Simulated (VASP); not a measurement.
# YbMn2Sb2: structure and properties in VASP, part 2 of 2

What structure and properties does PBEsol + D3(BJ) + U give YbMn2Sb2, and how near are they to the measured ones? The start is a cell from a database of measured crystal structures.

VASP 6.6.1, plane waves and PAW; the level of theory is named at each step.

Still holding for the runs below: The magnetic order is the lowest of the few collinear ones that converged above; longer or canted patterns were not tried. DFT+U on an f shell has many metastable occupations, and no search among them was made.

So far, gap on the k-mesh (eV): step 3 (magnetic order: antiferromagnetic within the cell) 0.375; step 6 (magnetic order: antiferromagnetic, q = (1/2, 1/2, 0)) 0.433; step 8 (relaxing cell and atoms (PBEsol + D3(BJ) + U)) 0.372; step 9 (second relaxation) 0.369. The relaxed cell has a = 4.495, c = 7.182 Å (conventional setting).

### Step 10. Single point with fields (PBEsol + D3(BJ) + U)

A single point on the relaxed cell gives a clean self-consistent state, with density, ELF and potential written out.

Input file INCAR:

```
SYSTEM = YbMn2Sb2
PREC = Accurate
ENCUT = 450
EDIFF = 1E-06
NELM = 150
ISMEAR = 1
SIGMA = 0.2
LREAL = .FALSE.
ALGO = Normal
GGA = PS
IVDW = 12
NBANDS = 39
ISPIN = 2
MAGMOM = -0 -4.5 4.5 -0.01 0.01
LDAU = .TRUE.
LDAUTYPE = 2
LDAUL = 3 2 -1
LDAUU = 7 5 0
LDAUJ = 0 0 0
LDAUPRINT = 1
LASPH = .TRUE.
LMAXMIX = 6
AMIX = 0.2
BMIX = 1E-04
AMIX_MAG = 0.8
BMIX_MAG = 1E-04
LORBIT = 11
LWAVE = .FALSE.
LCHARG = .TRUE.
ISIF = 2
LELF = .TRUE.
LVHAR = .TRUE.
```

Input file POSCAR:

```
YbMn2Sb2
1.0
    4.4949290438      0.0000000000      0.0000000000
   -2.2474645220      3.8927227402      0.0000000000
    0.0000000000      0.0000000000      7.1821983738
Yb Mn Sb
1 2 2
Direct
    0.0000000000      0.0000000000      0.0000000000
    0.3333333333      0.6666666667      0.6269863466
    0.6666666667      0.3333333333      0.3730136534
    0.3333333333      0.6666666667      0.2386246902
    0.6666666667      0.3333333333      0.7613753098
```

Input file KPOINTS:

```
Automatic mesh
0
Gamma
7 7 4
0 0 0
```

Potentials, in the order of the species: Yb, Mn_pv and Sb (PBE family, release 64).

Run with:

```
$ mpirun -np 8 vasp_std
```

Wall time 54 s (8 MPI ranks of Intel Xeon 6975P-C (Granite Rapids), shared host); peak memory 1.4 GiB.

With spin, VASP writes an ELF for each channel.

Numbers from this step:

- SCF cycles: 19
- bands: 40
- pressure: -0.01838 GPa
- gap on the k-mesh: 0.3693 eV
- least direct gap on the k-mesh: 1.349 eV

Valence electrons inside each PAW sphere by angular momentum. Sphere charges, by row:

| atom | s (e) | p (e) | d (e) | f (e) | tot (e) |
| --- | --- | --- | --- | --- | --- |
| Yb1 | 2.109 | 6.056 | 0.324 | 13.83 | 22.32 |
| Mn2 | 0.285 | 6.219 | 4.847 | 0 | 11.35 |
| Mn3 | 0.285 | 6.219 | 4.847 | 0 | 11.35 |
| Sb4 | 1.111 | 1.473 | 0.019 | 0 | 2.603 |
| Sb5 | 1.111 | 1.473 | 0.019 | 0 | 2.603 |

Spin density in the ac plane at fractional y = 0.333, with atoms of Mn and Sb within 0.2 Å of it.

Ten even steps from '_' (-0.1 e/Å³) to '@' (6.4 e/Å³), each cell a mean:
```
____________________________
____________________________
____________________________
____________________________
____________________________
____________________________
____________________________
____________________________
____________________________
____________________________
____________________________
________________......______
______________..--**==..____
______________..**@@##::____
________________--**==..____
________________......______
____________________________
____________________________
____________________________
____________________________
____________________________
____________________________
```
Columns run along a (4.5 Å), rows up along c (7.2 Å). Atoms in or near the plane, at fractional coordinates: Mn at (0.67, 0.37), Sb at (0.67, 0.76).

ELF of up spins in the ac plane at fractional y = 0.333, with atoms of Mn and Sb within 0.2 Å of it. It is the smooth field of the valence electrons, not physical close to the nuclei.

Ten even steps from '0' (0.01) to '9' (0.84), each cell a mean:
```
00000136888741
10001379999974
31002699999997
63125899888999
74236999756899
63235898656899
52124799877898
31113689888987
21112478888875
21112345555554
21112222111122
22222211233211
34443212212311
46665212100311
67776312212212
78887521232214
88888631111125
78887642111236
56666532111134
22222221101112
11111111111111
00000012344310
```
Columns run along a (4.5 Å), rows up along c (7.2 Å). Atoms in or near the plane, at fractional coordinates: Mn at (0.67, 0.37), Sb at (0.67, 0.76).

Valence density in the ac plane at fractional y = 0.333, with atoms of Mn and Sb within 0.2 Å of it. It is the smooth field of the valence electrons, not physical close to the nuclei.

Ten steps, logarithmic in the rise over the least value, from '_' (0 e/Å³) to '@' (16 e/Å³), each cell a mean:
```
::::::::::::::::::::::::::::
::::::::::::::----------::::
::::::::::::--------------::
::::::::::::------::::------
::::::::::------::__..------
::::::::::------::__..------
::::::::::::------::::------
::::::::::::--------------::
::::::::::::::----------::::
::::::::::::::::------::::::
::::::::::::::::--------::::
::::::::::::::--++****==::::
::::::::::::--++%%@@%%**--::
::::::::::::--**@@@@@@##==::
::::::::::::--++%%@@%%**--::
::::::::::::::--++****==--::
::::----::::::::------::::::
::::--::::::::::::::::::::::
::::::::::::::::::::::::::::
::::::::::::::::::::::::::::
::::::::::::::::::::::::::::
::::::::::::::::::::::::::::
```
Columns run along a (4.5 Å), rows up along c (7.2 Å). Atoms in or near the plane, at fractional coordinates: Mn at (0.67, 0.37), Sb at (0.67, 0.76).

In this run the pressure is -0.02 GPa, small enough to go on.

### Step 11. Bands along the symmetry lines (PBEsol + D3(BJ) + U)

Levels along the symmetry lines show where the bands peak and cross; KPOINTS_OPT computes them in the converged potential.

Changes to INCAR since step 10:

```diff
@@ -11,5 +11,5 @@
 IVDW = 12
-NBANDS = 39
+NBANDS = 48
 ISPIN = 2
-MAGMOM = -0 -4.5 4.5 -0.01 0.01
+MAGMOM = 0 -4.521 4.521 -0.016 0.016
 LDAU = .TRUE.
@@ -28,5 +28,3 @@
 LWAVE = .FALSE.
-LCHARG = .TRUE.
-ISIF = 2
-LELF = .TRUE.
-LVHAR = .TRUE.
+LCHARG = .FALSE.
+KPAR = 8
```

POSCAR is that of step 10.

KPOINTS is that of step 10.

Input file KPOINTS_OPT:

```
Line mode
16
Line-mode
Reciprocal
  0.00000000   0.00000000   0.00000000 GAMMA
  0.50000000   0.00000000   0.00000000 M

  0.50000000   0.00000000   0.00000000 M
  0.33333333   0.33333333   0.00000000 K

  0.33333333   0.33333333   0.00000000 K
  0.00000000   0.00000000   0.00000000 GAMMA

  0.00000000   0.00000000   0.00000000 GAMMA
  0.00000000   0.00000000   0.50000000 A

  0.00000000   0.00000000   0.50000000 A
  0.50000000   0.00000000   0.50000000 L

  0.50000000   0.00000000   0.50000000 L
  0.33333333   0.33333333   0.50000000 H

  0.33333333   0.33333333   0.50000000 H
  0.00000000   0.00000000   0.50000000 A

  0.50000000   0.00000000   0.50000000 L
  0.50000000   0.00000000   0.00000000 M

  0.33333333   0.33333333   0.00000000 K
  0.33333333   0.33333333   0.50000000 H
```

Run with:

```
$ mpirun -np 8 vasp_std
```

The job ended after 2.5 min (8 MPI ranks; peak memory 4.4 GiB; 20 min of CPU time).

Spin-orbit coupling is off here; with elements this heavy it splits and shifts levels by tenths of an eV or more.

This step gave:

```
SCF cycles                        : 17
bands                             : 48
pressure                          : -0.06524 GPa
least gap on mesh and path        : 0.3278 eV
least direct gap on mesh and path : 1.348 eV
conduction bottom at k            : 0.5, 0, 0
```

Both spin channels agree. Electronic bands along the path, in eV, zero at the valence-band top; v1 is the highest filled band, c1 the lowest empty one:

| point | v4 | v3 | v2 | v1 | c1 | c2 | c3 | c4 |
| --- | --- | --- | --- | --- | --- | --- | --- | --- |
| Γ | -1.36 | -0.08 | 0.00 | 0.00 | 1.35 | 1.66 | 1.66 | 2.13 |
| 0.47 of the way | -1.31 | -1.31 | -0.75 | -0.73 | 0.82 | 1.85 | 2.09 | 2.52 |
| M | -1.38 | -1.37 | -1.34 | -1.25 | 0.33 | 1.57 | 2.13 | 2.27 |
| 0.53 of the way | -1.38 | -1.37 | -1.36 | -1.33 | 1.06 | 1.69 | 1.93 | 2.21 |
| K | -1.38 | -1.37 | -1.36 | -1.34 | 1.10 | 1.72 | 1.99 | 2.15 |
| 0.53 of the way | -1.34 | -1.33 | -1.18 | -0.71 | 1.05 | 1.75 | 2.16 | 2.41 |
| Γ | -1.36 | -0.08 | 0.00 | 0.00 | 1.35 | 1.66 | 1.66 | 2.13 |
| 0.47 of the way | -1.36 | -0.87 | -0.19 | -0.19 | 1.39 | 1.68 | 1.68 | 2.34 |
| A | -1.31 | -1.29 | -0.44 | -0.44 | 1.53 | 1.76 | 1.76 | 2.37 |
| 0.53 of the way | -1.33 | -1.32 | -1.23 | -0.92 | 1.05 | 1.49 | 1.99 | 2.09 |
| L | -1.38 | -1.37 | -1.03 | -1.02 | 0.77 | 1.05 | 1.67 | 2.19 |
| 0.53 of the way | -1.37 | -1.37 | -1.29 | -1.10 | 1.07 | 1.36 | 1.80 | 2.26 |
| H | -1.38 | -1.36 | -1.25 | -1.24 | 1.23 | 1.56 | 1.68 | 2.21 |
| 0.53 of the way | -1.30 | -1.29 | -1.25 | -1.21 | 1.34 | 1.56 | 1.91 | 2.31 |
| A | -1.31 | -1.29 | -0.44 | -0.44 | 1.53 | 1.76 | 1.76 | 2.37 |
| jump to L | -1.38 | -1.37 | -1.03 | -1.02 | 0.77 | 1.05 | 1.67 | 2.19 |
| 0.53 of the way | -1.38 | -1.37 | -1.27 | -1.13 | 0.46 | 1.27 | 2.12 | 2.23 |
| M | -1.38 | -1.37 | -1.34 | -1.25 | 0.33 | 1.57 | 2.13 | 2.27 |
| jump to K | -1.38 | -1.37 | -1.36 | -1.34 | 1.10 | 1.72 | 1.99 | 2.15 |
| 0.47 of the way | -1.38 | -1.36 | -1.36 | -1.32 | 1.35 | 1.70 | 1.75 | 2.07 |
| H | -1.38 | -1.36 | -1.25 | -1.24 | 1.23 | 1.56 | 1.68 | 2.21 |

Of the projections kept (Yb, Mn, Sb), the largest for each band there; the rest of the weight can lie on other orbitals:

| point | v4 | v3 | v2 | v1 | c1 | c2 | c3 | c4 |
| --- | --- | --- | --- | --- | --- | --- | --- | --- |
| Γ | Yb 1.00 | Sb 0.45 | Sb 0.48 | Sb 0.48 | Mn 0.53 | Mn 0.83 | Mn 0.83 | Sb 0.57 |
| M | Yb 1.00 | Yb 1.00 | Yb 0.99 | Yb 0.94 | Mn 0.64 | Mn 0.73 | Mn 0.91 | Mn 0.91 |
| K | Yb 1.00 | Yb 1.00 | Yb 0.99 | Yb 0.98 | Mn 0.67 | Mn 0.88 | Mn 0.89 | Mn 0.82 |
| Γ | Yb 1.00 | Sb 0.45 | Sb 0.48 | Sb 0.48 | Mn 0.53 | Mn 0.83 | Mn 0.83 | Sb 0.57 |
| A | Yb 0.68 | Yb 0.98 | Sb 0.44 | Sb 0.44 | Mn 0.55 | Mn 0.68 | Mn 0.68 | Mn 0.47 |
| L | Yb 1.00 | Yb 1.00 | Yb 0.68 | Yb 0.58 | Mn 0.52 | Mn 0.74 | Mn 0.64 | Mn 0.77 |

The path lowers the gap by 0.04 eV against the mesh alone, so a band edge lies off the mesh.

### Step 12. Density of states (PBEsol + D3(BJ) + U)

Here the states are counted by energy and projected on the atoms. The mesh is finer than in the run before.

Changes to INCAR since step 11:

```diff
@@ -5,3 +5,3 @@
 NELM = 150
-ISMEAR = 1
+ISMEAR = -5
 SIGMA = 0.2
@@ -30 +30,2 @@
 KPAR = 8
+NEDOS = 2001
```

POSCAR is that of step 11.

Input file KPOINTS:

```
Automatic mesh
0
Gamma
10 10 6
0 0 0
```

Run with:

```
$ mpirun -np 8 vasp_std
```

Wall time 72 s (8 MPI ranks); peak memory 5.3 GiB.

Numbers from this step:

```yaml
irreducible_k_points: 72
fermi_energy: 5.573 eV
pressure: -0.04241 GPa
gap_on_the_k_mesh: 0.3287 eV
```

The density of states has structure finer than the step of the table below, so its rows give means over 0.5 eV, whole bins alone (the curve runs from -12.0 to 3.16 eV). Peaks (eV: height): total -6.05: 25.3, -5.75: 27.5, -1.35: 83.6, 2.65: 11.4; Yb f -1.35: 79.6; Mn d -6.05: 20.6, -5.75: 24.4, 2.15: 6.19, 2.65: 6.18; Sb p -6.05: 0.748, -3.95: 0.604, -1.65: 1.56, -1.15: 0.927; Sb s -9.25: 5.90.

States under -12.0 eV and over 3.2 eV are left out; both spin channels agree and are summed. The density of states by energy, zero at the valence-band top; means over each step; values in states/eV/cell:

| energy (eV) | total | Yb f | Mn d | Sb p | Sb s |
| --- | --- | --- | --- | --- | --- |
| -11.0 | 0 | 0 | 0 | 0 | 0 |
| -10.5 | 0.406 | 0 | 0.00196 | 9.9e-4 | 0.177 |
| -10.0 | 1.51 | 8.2e-4 | 0.0260 | 0.00559 | 0.698 |
| -9.5 | 4.97 | 0.00436 | 0.209 | 0.0123 | 2.53 |
| -9.0 | 1.11 | 0.00102 | 0.0506 | 0.00194 | 0.590 |
| -8.5 | 0 | 0 | 0 | 0 | 0 |
| -8.0 | 0 | 0 | 0 | 0 | 0 |
| -7.5 | 0 | 0 | 0 | 0 | 0 |
| -7.0 | 0 | 0 | 0 | 0 | 0 |
| -6.5 | 0 | 0 | 0 | 0 | 0 |
| -6.0 | 14.7 | 0.00265 | 12.5 | 0.286 | 0.0355 |
| -5.5 | 5.24 | 0.00119 | 4.49 | 0.0533 | 0.0845 |
| -5.0 | 0.163 | 9.8e-5 | 0.0163 | 0.0251 | 0.00224 |
| -4.5 | 2.17 | 0.00378 | 0.194 | 0.344 | 0.0471 |
| -4.0 | 3.05 | 0.0129 | 0.310 | 0.523 | 0.0996 |
| -3.5 | 1.79 | 0.0186 | 0.154 | 0.332 | 0.0656 |
| -3.0 | 2.12 | 0.0320 | 0.137 | 0.443 | 0.0340 |
| -2.5 | 3.54 | 0.121 | 0.197 | 0.812 | 0.0347 |
| -2.0 | 5.44 | 0.787 | 0.355 | 1.23 | 0.0228 |
| -1.5 | 27.3 | 23.8 | 0.346 | 0.870 | 0.0134 |
| -1.0 | 5.23 | 2.75 | 0.312 | 0.650 | 0.0148 |
| -0.5 | 1.03 | 0.165 | 0.135 | 0.243 | 0.00330 |
| 0.0 | 0.0942 | 0.00993 | 0.0159 | 0.0257 | 1.1e-4 |
| 0.5 | 0.589 | 0.00439 | 0.145 | 0.0162 | 0.00420 |
| 1.0 | 2.85 | 0.0241 | 0.889 | 0.0861 | 0.0199 |
| 1.5 | 3.85 | 0.0257 | 1.53 | 0.122 | 0.0313 |
| 2.0 | 7.10 | 0.0238 | 3.73 | 0.176 | 0.0492 |
| 2.5 | 5.86 | 0.0188 | 2.95 | 0.106 | 0.102 |

The gap on this mesh is 0.33 eV. In the top eV of the valence band the largest shares in the PAW spheres are Yb f 23 %, Sb p 21 % and Mn d 11 %. The rest lies in smaller channels or between the spheres.

### Step 13. Vibrations at Γ (PBEsol + D3(BJ) + U)

Zone-centre modes test whether the atoms sit at a minimum within this cell. IBRION = 6 takes the force constants from differences of forces between displaced cells, so the forces must be tight.

Changes to INCAR since step 12:

```diff
@@ -3,5 +3,5 @@
 ENCUT = 450
-EDIFF = 1E-06
+EDIFF = 1E-08
 NELM = 150
-ISMEAR = -5
+ISMEAR = 1
 SIGMA = 0.2
@@ -11,3 +11,3 @@
 IVDW = 12
-NBANDS = 48
+NBANDS = 39
 ISPIN = 2
@@ -30,2 +30,6 @@
 KPAR = 8
-NEDOS = 2001
+IBRION = 6
+NFREE = 2
+POTIM = 0.015
+ISIF = 2
+NSW = 1
```

POSCAR is that of step 12.

Input file KPOINTS:

```
Automatic mesh
0
Gamma
11 11 6
0 0 0
```

Run with:

```
$ mpirun -np 8 vasp_std
```

The job ended after 30 min (8 MPI ranks; peak memory 27 GiB; 4 h of CPU time).

The last energy, forces, stress and levels in OUTCAR belong to the last displaced cell, not to the cell of POSCAR.

Numbers from this step:

* bands: 39
* irreducible k-points: 84
* pressure of the cell: 0.03056 GPa
* largest force of the cell: 0.007730 eV/Å

Transverse limit, no LO-TO splitting. The modes at Γ (shares of kinetic energy by element, %):

| mode | frequency (cm⁻¹) | symmetry | Yb % | Mn % | Sb % |
| --- | --- | --- | --- | --- | --- |
| 1 | -0.6 | acoustic | 33 | 21 | 46 |
| 2 | -0.6 | acoustic | 33 | 21 | 46 |
| 3 | -0.5 | acoustic | 32 | 21 | 46 |
| 4 | 78.3 | Eg | 0 | 31 | 69 |
| 5 | 78.3 | Eg | 0 | 31 | 69 |
| 6 | 96.1 | Eu | 66 | 18 | 16 |
| 7 | 96.1 | Eu | 66 | 18 | 16 |
| 8 | 110.4 | A2u | 67 | 6 | 27 |
| 9 | 124.9 | A1g | 0 | 20 | 80 |
| 10 | 173.0 | A1g | 0 | 80 | 20 |
| 11 | 188.2 | Eu | 1 | 61 | 37 |
| 12 | 188.2 | Eu | 1 | 61 | 37 |
| 13 | 192.0 | Eg | 0 | 69 | 31 |
| 14 | 192.0 | Eg | 0 | 69 | 31 |
| 15 | 193.7 | A2u | 0 | 73 | 27 |

Displacements in mode 5 (78.3 cm⁻¹), the largest set to 1:
```
Yb1  0.00  0.00  0.00
Mn2  0.56 -1.00  0.00
Mn3 -0.56  1.00  0.00
Sb4 -0.56  0.99  0.00
Sb5  0.56 -0.99  0.00
```

Displacements in mode 9 (124.9 cm⁻¹), the largest set to 1:
```
Yb1  0.00  0.00  0.00
Mn2  0.00  0.00  0.74
Mn3  0.00  0.00 -0.74
Sb4  0.00  0.00  1.00
Sb5  0.00  0.00 -1.00
```

The three acoustic modes lie within 0.6 cm⁻¹ of zero, and all others are real. By the characters of their eigenvectors the optical modes sort into (cm⁻¹) Raman active: Eg 78, A1g 125, A1g 173, Eg 192; infrared active: Eu 96, A2u 110, Eu 188, A2u 194. With a centre of inversion no mode is active in both.

### Step 14. Independent-particle dielectric function (PBEsol + D3(BJ) + U)

LOPTICS sums transitions from filled to empty bands. NBANDS is raised for it.

Changes to INCAR since step 13:

```diff
@@ -3,3 +3,3 @@
 ENCUT = 450
-EDIFF = 1E-08
+EDIFF = 1E-06
 NELM = 150
@@ -11,3 +11,3 @@
 IVDW = 12
-NBANDS = 39
+NBANDS = 70
 ISPIN = 2
@@ -30,6 +30,4 @@
 KPAR = 8
-IBRION = 6
-NFREE = 2
-POTIM = 0.015
-ISIF = 2
-NSW = 1
+LOPTICS = .TRUE.
+NEDOS = 1500
+CSHIFT = 0.1
```

POSCAR is that of step 13.

Input file KPOINTS:

```
Automatic mesh
0
Gamma
10 10 6
0 0 0
```

Run with:

```
$ mpirun -np 8 vasp_std
```

Elapsed: 2 min, on 8 MPI ranks; peak memory 14 GiB; 16 min of CPU time.

The imaginary part turns negative at the lowest energies, an artefact of Methfessel-Paxton occupations outside 0 and 1. These are independent-particle spectra without excitons or local fields, and fine structure depends on the mesh and on CSHIFT.

Numbers from this step:

```
bands                          : 70
irreducible k-points           : 72
Fermi energy                   : 5.814 eV
pressure                       : 0.02411 GPa
gap on the k-mesh              : 0.3283 eV
least direct gap on the k-mesh : 1.348 eV
```

The imaginary dielectric function by photon energy; read off at these points:

| photon energy (eV) | xx | zz |
| --- | --- | --- |
| 0.00 | 0 | 0 |
| 0.50 | 0.160 | 0.174 |
| 1.00 | 0.645 | 0.632 |
| 1.50 | 6.49 | 5.42 |
| 2.00 | 10.3 | 14.2 |
| 2.50 | 14.4 | 18.1 |
| 2.80 | 16.0 | 19.8 |
| 3.00 | 16.8 | 17.9 |
| 3.20 | 18.4 | 16.6 |
| 3.50 | 16.2 | 15.8 |
| 4.00 | 13.9 | 11.3 |
| 4.50 | 11.6 | 9.46 |
| 5.00 | 8.31 | 8.58 |
| 5.50 | 7.42 | 7.11 |
| 6.00 | 6.40 | 6.05 |
| 6.50 | 5.22 | 4.77 |
| 7.00 | 3.64 | 3.82 |
| 7.50 | 2.78 | 2.88 |
| 8.00 | 2.13 | 2.12 |
| 8.50 | 1.77 | 1.84 |
| 9.00 | 1.45 | 1.73 |
| 9.50 | 1.32 | 1.55 |
| 10.00 | 1.19 | 1.24 |
| 10.50 | 1.13 | 1.12 |
| 11.00 | 1.05 | 1.01 |
| 11.50 | 0.844 | 0.785 |
| 12.00 | 0.718 | 0.670 |
| 12.50 | 0.611 | 0.599 |
| 13.00 | 0.549 | 0.502 |
| 13.50 | 0.507 | 0.518 |
| 14.00 | 0.465 | 0.440 |
| 14.50 | 0.386 | 0.362 |
| 15.00 | 0.377 | 0.390 |
| 15.50 | 0.351 | 0.339 |
| 16.00 | 0.290 | 0.280 |
| 16.50 | 0.291 | 0.275 |
| 17.00 | 0.276 | 0.292 |
| 17.50 | 0.259 | 0.287 |
| 18.00 | 0.210 | 0.241 |
| 18.50 | 0.193 | 0.208 |
| 19.00 | 0.188 | 0.194 |
| 19.50 | 0.174 | 0.165 |
| 20.00 | 0.166 | 0.148 |
| 20.50 | 0.145 | 0.141 |
| 21.00 | 0.111 | 0.114 |
| 21.50 | 0.104 | 0.105 |
| 22.00 | 0.112 | 0.106 |
| 22.50 | 0.106 | 0.0989 |
| 23.00 | 0.112 | 0.118 |
| 23.50 | 0.209 | 0.242 |
| 24.00 | 0.269 | 0.274 |
| 24.50 | 0.324 | 0.374 |

The real dielectric function by photon energy:

| photon energy (eV) | xx | zz |
| --- | --- | --- |
| 0 | 13.7 | 14.6 |
| 1 | 16.3 | 17.1 |
| 2 | 14.6 | 18.0 |
| 3 | 9.81 | 4.11 |
| 4 | -0.498 | -1.47 |
| 5 | -2.50 | -2.36 |
| 6 | -2.87 | -2.87 |
| 7 | -3.43 | -3.09 |
| 8 | -2.44 | -2.24 |
| 9 | -1.53 | -1.55 |
| 10 | -1.01 | -1.09 |
| 11 | -0.746 | -0.858 |
| 12 | -0.553 | -0.538 |
| 13 | -0.281 | -0.264 |
| 14 | -0.115 | -0.112 |
| 15 | 0.0618 | 0.0701 |
| 16 | 0.190 | 0.206 |
| 17 | 0.289 | 0.330 |
| 18 | 0.360 | 0.366 |
| 19 | 0.471 | 0.454 |
| 20 | 0.537 | 0.541 |
| 21 | 0.614 | 0.622 |
| 22 | 0.722 | 0.728 |
| 23 | 0.856 | 0.888 |
| 24 | 0.876 | 0.921 |

### Step 15. Summary of results

```json
{"relaxed volume": "25.13 Å³/atom", "relaxed conventional cell a, b, c": "4.495, 4.495, 7.182 Å; angles 90.0, 90.0, 120.0°", "space group after relaxing, within 0.02 Å": "P-3m1 (No. 164)", "moment of the cell (10×10×6 mesh)": "0 μB", "largest site moment (10×10×6 mesh)": "-4.52 μB on Mn2", "band gap": "0.328 eV, indirect (least direct gap of that run 1.35 eV)", "gap among the points of the DOS mesh alone, an upper bound": "0.329 eV", "highest zone-centre mode": "194 cm⁻¹", "strongest peak of ε2, mean over directions": "3.14 eV", "ε1 at zero frequency, no local fields, mean": "14.0"}
```

What this shows: With PBEsol + D3(BJ) + U, YbMn2Sb2 relaxes to 25.13 Å³/atom in space group P-3m1, has an indirect gap of 0.328 eV and keeps moments of up to 4.52 μB (10×10×6 mesh). Against the listed cell the volume lies -4.6 % (a -0.6 %, c -3.5 %). Bands along the symmetry lines (PBEsol + D3(BJ) + U): The path shows an indirect gap of 0.33 eV (valence top at Γ, conduction bottom at M). The least direct gap is 1.35 eV. Vibrations at Γ (PBEsol + D3(BJ) + U): The highest mode in this list at Γ, 193.7 cm⁻¹, is mostly motion of Mn (73 % of the kinetic energy). Spin-orbit coupling is left out, and with elements this heavy it would split and shift bands near the edges, and it can change the kind of a small gap. Only a few collinear orders were tried, on the cell as listed. Modes at Γ alone can't show that the crystal is stable at other wave vectors, and the LO-TO splitting is not included. No search among competing phases was made, and a listed structure need not be the one stable at ambient conditions. All values are for a static lattice at zero temperature.

Computed beside measured:

| quantity | measured | PBEsol with D3(BJ), DFT+U |
| --- | --- | --- |
| lattice constant a (Å) | 4.5235 | 4.495 (-0.6 %) |
| lattice constant c (Å) | 7.441 | 7.182 (-3.5 %) |
| moment of Mn (spin part, within the PAW sphere) (μB) | 3.6 | 4.52 (+25.6 %) |

Measured values from arxiv:cond-mat/0501450 (2005) and arxiv:1606.03969 (2016).

**Verdict.** The lattice constant a is off by -0.6 %. The lattice constant c is off by -3.5 %. The moment of Mn is off by +25.6 %. Zero-point motion and thermal expansion (measured at up to 300 K) are not in the computed lattice constants.

[Lines on the potential files, build, host, timing and source positions are cut from VASP's logs without a mark.]

[Logs are printed without paths, hosts, clocks, repeated set-up lines and the standing remarks that a program may print on its own settings, such as how far it seeks lower states.]

[Hosts, paths, dates, database ids (printed as entryN), source tags and the programs' standing remarks are cut or masked in the printed files.]

[A measured line is paired with the nearest computed mode of its activity, which favours agreement.]

[In band tables of VASP the shares of atoms and orbitals are scaled to a sum of 1 inside the atoms' spheres.]
